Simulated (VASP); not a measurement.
# CaSi (Cmcm) in VASP: single point with r2SCAN

Aim: the single point of CaSi with r2SCAN.

Program: VASP 6.6.1. These are calculated values, not measurements. Logs are shortened: lines on timing, memory, paths and dates and some standing lists are left out, and cuts for length are marked.

## (1) The cell of the first run

Symmetry: Cmcm, No. 63, orthorhombic system. Conventional cell: a = 4.587 Å, b = 10.788 Å, c = 3.908 Å, α = 90.00°, β = 90.00°, γ = 90.00°. Within 3.3 Å of Si (site symmetry m2m) lie 2 Si at 2.47 Å and 7 Ca at 3.11 to 3.22 Å. Ca (site symmetry m2m) has 7 Si at 3.11 to 3.22 Å and 8 Ca at 3.60 to 3.91 Å within 4.1 Å.

## (2) Single point, r2SCAN

Contents of POSCAR:

```
CaSi
1.0
   -3.9075333100      0.0000000000      0.0000000000
    0.0000000000     -2.2935521600      5.3940948900
    0.0000000000      2.2935521600      5.3940948900
Si Ca
2 2
Direct
    0.7500000000      0.0700000000      0.0700000000
    0.2500000000      0.9300000000      0.9300000000
    0.7500000000      0.3600000000      0.3600000000
    0.2500000000      0.6400000000      0.6400000000
```

Contents of INCAR.step1:

```
SYSTEM = CaSi
PREC     = Accurate       ! precision mode
ENCUT    = 520            ! plane-wave cutoff, eV
ISMEAR   = -1             ! smearing method
SIGMA    = 0.1            ! smearing width, eV
LREAL    = .False.        ! projectors in reciprocal space
LASPH    = .True.         ! aspherical terms in the spheres
NELM     = 100            ! most SCF steps
NBANDS   = 22             ! bands
GGA      = PE             ! functional
ALGO     = Normal         ! electronic algorithm
EDIFF    = 1E-4           ! SCF threshold, eV
LWAVE    = .True.         ! write WAVECAR
LCHARG   = .False.        ! write CHGCAR
```

Contents of INCAR.step2:

```
SYSTEM = CaSi
PREC     = Accurate       ! precision mode
ENCUT    = 520            ! plane-wave cutoff, eV
EDIFF    = 1E-6           ! SCF threshold, eV
ISMEAR   = -1             ! smearing method
SIGMA    = 0.1            ! smearing width, eV
LREAL    = .False.        ! projectors in reciprocal space
LASPH    = .True.         ! aspherical terms in the spheres
NELM     = 100            ! most SCF steps
ALGO     = Normal         ! electronic algorithm
ISIF     = 2              ! what is computed and relaxed
LWAVE    = .False.        ! write WAVECAR
LCHARG   = .False.        ! write CHGCAR
METAGGA  = R2SCAN         ! meta-GGA
LMIXTAU  = .True.       
NBANDS   = 22             ! bands
ISTART   = 1
```

Contents of KPOINTS:

```
Automatic mesh
0
Gamma
  9 8 8
  0 0 0
```

Potentials or basis: VASP PAW PBE potentials, release 64 (Si, Ca_sv).

Launch:

```console
$ cat potpaw_PBE.64/Si/POTCAR potpaw_PBE.64/Ca_sv/POTCAR > POTCAR
$ cp INCAR.step1 INCAR
$ mpirun -np 1 vasp_std > vasp.out
$ cp INCAR.step2 INCAR
$ mpirun -np 1 vasp_std > vasp.out
```

OUTCAR:

```text
SYSTEM = CaSi
   PREC = Accurate
   ENCUT = 520
   EDIFF = 1E-6
   ISMEAR = -1
   LREAL = .False.
   LASPH = .True.
   NELM = 100
   ISIF = 2
   METAGGA = R2SCAN
   ISTART = 1

 ion  position               nearest neighbor table
   1  0.750  0.070  0.070-   2 2.47   2 2.47   4 3.11   4 3.11   4 3.11   4 3.11   3 3.13
   2  0.250  0.930  0.930-   1 2.47   1 2.47   3 3.11   3 3.11   3 3.11   3 3.11   4 3.13
   3  0.750  0.360  0.360-   2 3.11   2 3.11   2 3.11   2 3.11   1 3.13
   4  0.250  0.640  0.640-   1 3.11   1 3.11   1 3.11   1 3.11   2 3.13

  LATTYP: Found a base centered orthorhombic cell.
 ALAT       =     4.5871043200
 B/A-ratio  =     2.3518518498
 C/A-ratio  =     0.8518518519

  Lattice vectors:

 A1 = (   0.0000000000,  -2.2935521600,  -5.3940948900)
 A2 = (   0.0000000000,  -2.2935521600,   5.3940948900)
 A3 = (  -3.9075333100,   0.0000000000,   0.0000000000)

Analysis of symmetry for initial positions (statically):
=====================================================================
 Subroutine PRICEL returns:
 Original cell was already a primitive cell.

 Routine SETGRP: Setting up the symmetry group for a
 base centered orthorhombic supercell.

 Subroutine GETGRP returns: Found  8 space group operations
 (whereof  4 operations were pure point group operations)
 out of a pool of  8 trial point group operations.

The static configuration has the point symmetry C_2h.
 The point group associated with its full space group is D_2h.

Analysis of symmetry for dynamics (positions and initial velocities):
=====================================================================
 Subroutine PRICEL returns:
 Original cell was already a primitive cell.

 Routine SETGRP: Setting up the symmetry group for a
 base centered orthorhombic supercell.

 Subroutine GETGRP returns: Found  8 space group operations
 (whereof  4 operations were pure point group operations)
 out of a pool of  8 trial point group operations.

The dynamic configuration has the point symmetry C_2h.
 The point group associated with its full space group is D_2h.

 Subroutine INISYM returns: Found  8 space group operations
 (whereof  4 operations are pure point group operations),
 and found     1 'primitive' translations

----------------------------------------------------------------------------------------

                                     Primitive cell

  volume of cell :      96.6852

  direct lattice vectors                    reciprocal lattice vectors
    -3.907533310  0.000000000  0.000000000    -0.255915925  0.000000000  0.000000000
     0.000000000 -2.293552160  5.394094890     0.000000000 -0.218002454  0.092693957
     0.000000000  2.293552160  5.394094890     0.000000000  0.218002454  0.092693957

  length of vectors
     3.907533310  5.861453846  5.861453846     0.255915925  0.236890776  0.236890776

  position of ions in fractional coordinates (direct lattice)
     0.750000000  0.070000000  0.070000000
     0.250000000  0.930000000  0.930000000
     0.750000000  0.360000000  0.360000000
     0.250000000  0.640000000  0.640000000

  ion indices of the primitive-cell ions
   primitive index   ion index
                 1           1
                 2           2
                 3           3
                 4           4

----------------------------------------------------------------------------------------

 KPOINTS: Automatic mesh

Automatic generation of k-mesh.
 Grid dimensions read from file:
 generate k-points for:    9    8    8

 Generating k-lattice:

  Cartesian coordinates                     Fractional coordinates (reciprocal lattice)
    -0.028435103  0.000000000  0.000000000     0.111111111  0.000000000  0.000000000
     0.000000000 -0.027250307  0.011586745     0.000000000  0.125000000 -0.000000000
     0.000000000  0.027250307  0.011586745     0.000000000 -0.000000000  0.125000000

  Length of vectors
     0.028435103  0.029611347  0.029611347

  Shift w.r.t. Gamma in fractional coordinates (k-lattice)
     0.000000000  0.000000000  0.000000000

 Subroutine IBZKPT returns following result:
 ===========================================

 Found    105 irreducible k-points:

 Following reciprocal coordinates:
            Coordinates               Weight
  0.000000  0.000000  0.000000      1.000000
  0.111111  0.000000  0.000000      2.000000
  0.222222  0.000000  0.000000      2.000000
  0.333333  0.000000  0.000000      2.000000
  0.444444  0.000000  0.000000      2.000000
  0.000000  0.125000 -0.000000      4.000000
[... 16 lines left out ...]
  0.222222  0.500000 -0.000000      4.000000
  0.333333  0.500000 -0.000000      4.000000
 [... further k-points ...]
   k-points           NKPTS =    105   k-points in BZ     NKDIM =    105   number of bands    NBANDS=     22
   number of dos      NEDOS =    301   number of ions     NIONS =      4
   total plane-waves  NPLWV =  69120
   dimension x,y,z NGX =    30 NGY =   48 NGZ =   48
   dimension x,y,z NGXF=    60 NGYF=   96 NGZF=   96
   ions per type =               2   2
   NGX,Y,Z   is equivalent  to a cutoff of  12.76, 13.61, 13.61 a.u.
   NGXF,Y,Z  is equivalent  to a cutoff of  25.53, 27.23, 27.23 a.u.
 SYSTEM =  CaSi
   PREC   = accura    normal or accurate (medium, high low for compatibility)
   ISTART =      1    job   : 0-new  1-cont  2-samecut
   ICHARG =      0    charge: 1-file 2-atom 10-const
   ISPIN  =      1    spin polarized calculation?
   LNONCOLLINEAR =      F non collinear calculations
   LSORBIT =      F    spin-orbit coupling
   LASPH  =      T    aspherical Exc in radial PAW
   ENCUT  =  520.0 eV  38.22 Ry    6.18 a.u.   7.27 10.90 10.90*2*pi/ulx,y,z
   NELM   =    100;   NELMIN=  2; NELMDL=  0     # of ELM steps
   EDIFF  = 0.1E-05   stopping-criterion for ELM
   LREAL  =      F    real-space projection
   EDIFFG = 0.1E-04   stopping-criterion for IOM
   NSW    =      0    number of steps for IOM
   IBRION =     -1    ionic relax: 0-MD 1-quasi-New 2-CG
   NFREE  =      0    steps in history (QN), initial steepest desc. (CG)
   ISIF   =      2    stress and relaxation
   ISYM   =      2    0-nonsym 1-usesym 2-fastsym
   POTIM  = 0.5000    time-step for ionic-motion
   TEBEG  =    0.0;   TEEND  =   0.0 temperature during run
   PSTRESS=    0.0 pullay stress
   NELECT =      28.0000    total number of electrons
   NUPDOWN=      -1.0000    fix difference up-down
   EMIN   =  10.00;   EMAX   =-10.00  energy-range for DOS
   EFERMI =   0.00;   METHOD = LEGACY
   ISMEAR =    -1;   SIGMA  =   0.10  broadening in eV -4-tet -1-fermi 0-gaus
   EFERMI_NEDOS =   21; number of points for ismear=-14 and -15
   IALGO  =     38    algorithm
   IMIX   =      4    mixing-type and parameters
     AMIX     =   0.40;   BMIX     =  1.00
     AMIX_MAG =   1.60;   BMIX_MAG =  1.00
  volume/ion in A,a.u.               =      24.17       163.12
  Fermi-wavevector in a.u.,A,eV,Ry     =   1.083114  2.046789 15.961487  1.173136
  Thomas-Fermi vector in A             =   2.219172
   LORBIT       =      0    0 simple, 1 ext, 2 COOP (PROOUT), +10 PAW based schemes
   METAGGA = R2SCAN    functional components
   LHFCALC =     F    Hartree Fock is set to
   AEXX    =    0.0000 exact exchange contribution
   IVDW    =     0    specifies the selected vdW correction
   LEPSILON=     F    determine dielectric tensor
   LRPA    =     F    only Hartree local field effects (RPA)
 non-spin polarized calculation
  energy-cutoff  :      520.00
  volume of cell :       96.69
 maximum number of plane-waves:      2624
 NGX is ok and might be reduce to    30
   NGX = 15   NGY = 21   NGZ = 21

 number of electron      28.0000001 magnetization

 Free energy of the ion-electron system (eV)
  ---------------------------------------------------
  ext. energy  EPLUGINS =         0.00000000
  ---------------------------------------------------
  free energy    TOTEN  =       -34.03322251 eV

  energy without entropy =      -33.98546738  energy(sigma->0) =      -34.00934494

 E-fermi :   4.8479     XC(G=0):  -9.6859

 val. band max:        4.8301874517   @ k =   0.1111   0.5000   0.5000
 cond. band min:       4.8603755602   @ k =   0.4444  -0.1250   0.1250
 fundamental gap:      0.0301881085
 Fermi energy:         4.8479373511

 k-point     1 :       0.0000    0.0000    0.0000
  band No.  band energies     occupation
      1     -38.1294      2.00000
      2     -38.1027      2.00000
      3     -18.3964      2.00000
      4     -18.3047      2.00000
      5     -18.2736      2.00000
      6     -18.2458      2.00000
[... 14 lines left out ...]
     21       8.4891      0.00000
     22       8.8166      0.00000

 k-point     2 :       0.1111    0.0000    0.0000
  band No.  band energies     occupation
      1     -38.1280      2.00000
      2     -38.1029      2.00000
      3     -18.3901      2.00000
      4     -18.3025      2.00000
      5     -18.2732      2.00000
      6     -18.2543      2.00000
[... 14 lines left out ...]
     21       8.6581      0.00000
     22       8.9446      0.00000

 k-point     3 :       0.2222    0.0000    0.0000
  band No.  band energies     occupation
      1     -38.1241      2.00000
      2     -38.1037      2.00000
      3     -18.3723      2.00000
      4     -18.2964      2.00000
      5     -18.2750      2.00000
      6     -18.2725      2.00000
[... 14 lines left out ...]
     21       9.1492      0.00000
     22       9.6599      0.00000
[... 476 lines left out ...]
 k-point    23 :       0.2222    0.5000   -0.0000
  band No.  band energies     occupation
      1     -38.1186      2.00000
      2     -38.1079      2.00000
      3     -18.3655      2.00000
      4     -18.3458      2.00000
      5     -18.2939      2.00000
      6     -18.2611      2.00000
[... 14 lines left out ...]
     21       8.8910      0.00000
     22       9.6359      0.00000

 k-point    24 :       0.3333    0.5000   -0.0000
  band No.  band energies     occupation
      1     -38.1150      2.00000
      2     -38.1080      2.00000
      3     -18.3493      2.00000
      4     -18.3486      2.00000
      5     -18.3104      2.00000
      6     -18.2767      2.00000
[... 14 lines left out ...]
     21       9.1472      0.00000
     22       9.7140      0.00000

 [... further k-points ...]

------------------------ aborting loop because EDIFF is reached ----------------------------------------

  FORCE on cell =-STRESS in cart. coord.  units (eV):
  Direction    XX          YY          ZZ          XY          YZ          ZX
  --------------------------------------------------------------------------------------
  -------------------------------------------------------------------------------------
  Total       -0.5380839     -0.6426784     -0.7841093      0.0000000      0.0000000     -0.0000000
  in kB       -8.9166294    -10.6498721    -12.9935339      0.0000000      0.0000000     -0.0000000
  external PRESSURE =     -10.8533451 kB  Pullay stress =       0.0000000 kB

 VOLUME and BASIS-vectors are now :
 -----------------------------------------------------------------------------
  energy-cutoff  :      520.00
  volume of cell :       96.69
      direct lattice vectors                 reciprocal lattice vectors
    -3.907533310  0.000000000  0.000000000    -0.255915925  0.000000000  0.000000000
     0.000000000 -2.293552160  5.394094890     0.000000000 -0.218002454  0.092693957
     0.000000000  2.293552160  5.394094890     0.000000000  0.218002454  0.092693957

 POSITION                                       TOTAL-FORCE (eV/Angst)
 -----------------------------------------------------------------------------------
     -2.93065      0.00000      0.75517         0.000000      0.000000     -0.256433
     -0.97688      0.00000     10.03302         0.000000      0.000000      0.256433
     -2.93065      0.00000      3.88375        -0.000000      0.000000      0.122516
     -0.97688      0.00000      6.90444         0.000000      0.000000     -0.122516
 -----------------------------------------------------------------------------------
    total drift:                               -0.000000     -0.000000     -0.000000

  FREE ENERGIE OF THE ION-ELECTRON SYSTEM (eV)
  ---------------------------------------------------
  free  energy   TOTEN  =       -34.0332225065 eV

  energy  without entropy=      -33.9854673827  energy(sigma->0) =      -34.00934494
```

Run time: 14 min. Hardware: 1 thread of Intel Xeon 8259CL, shared host; peak memory 0.37 GiB.

What came out:

* Free energy: -34.0332 eV
* Pressure: -1.1 GPa
* Largest force: 0.256 eV/Å
* Band gap on the k mesh: zero (bands 14 and 15 overlap by 0.86 eV)

Forces on the atoms (eV/Å):
```
Si   0.000  0.000 -0.256
Si   0.000  0.000  0.256
Ca   0.000  0.000  0.123
Ca   0.000  0.000 -0.123
```

Caveat: the PAW data sets were made with another functional, which shifts forces and pressure a little.

The gap in the log of VASP goes by the Fermi energy; the results here count the filled bands.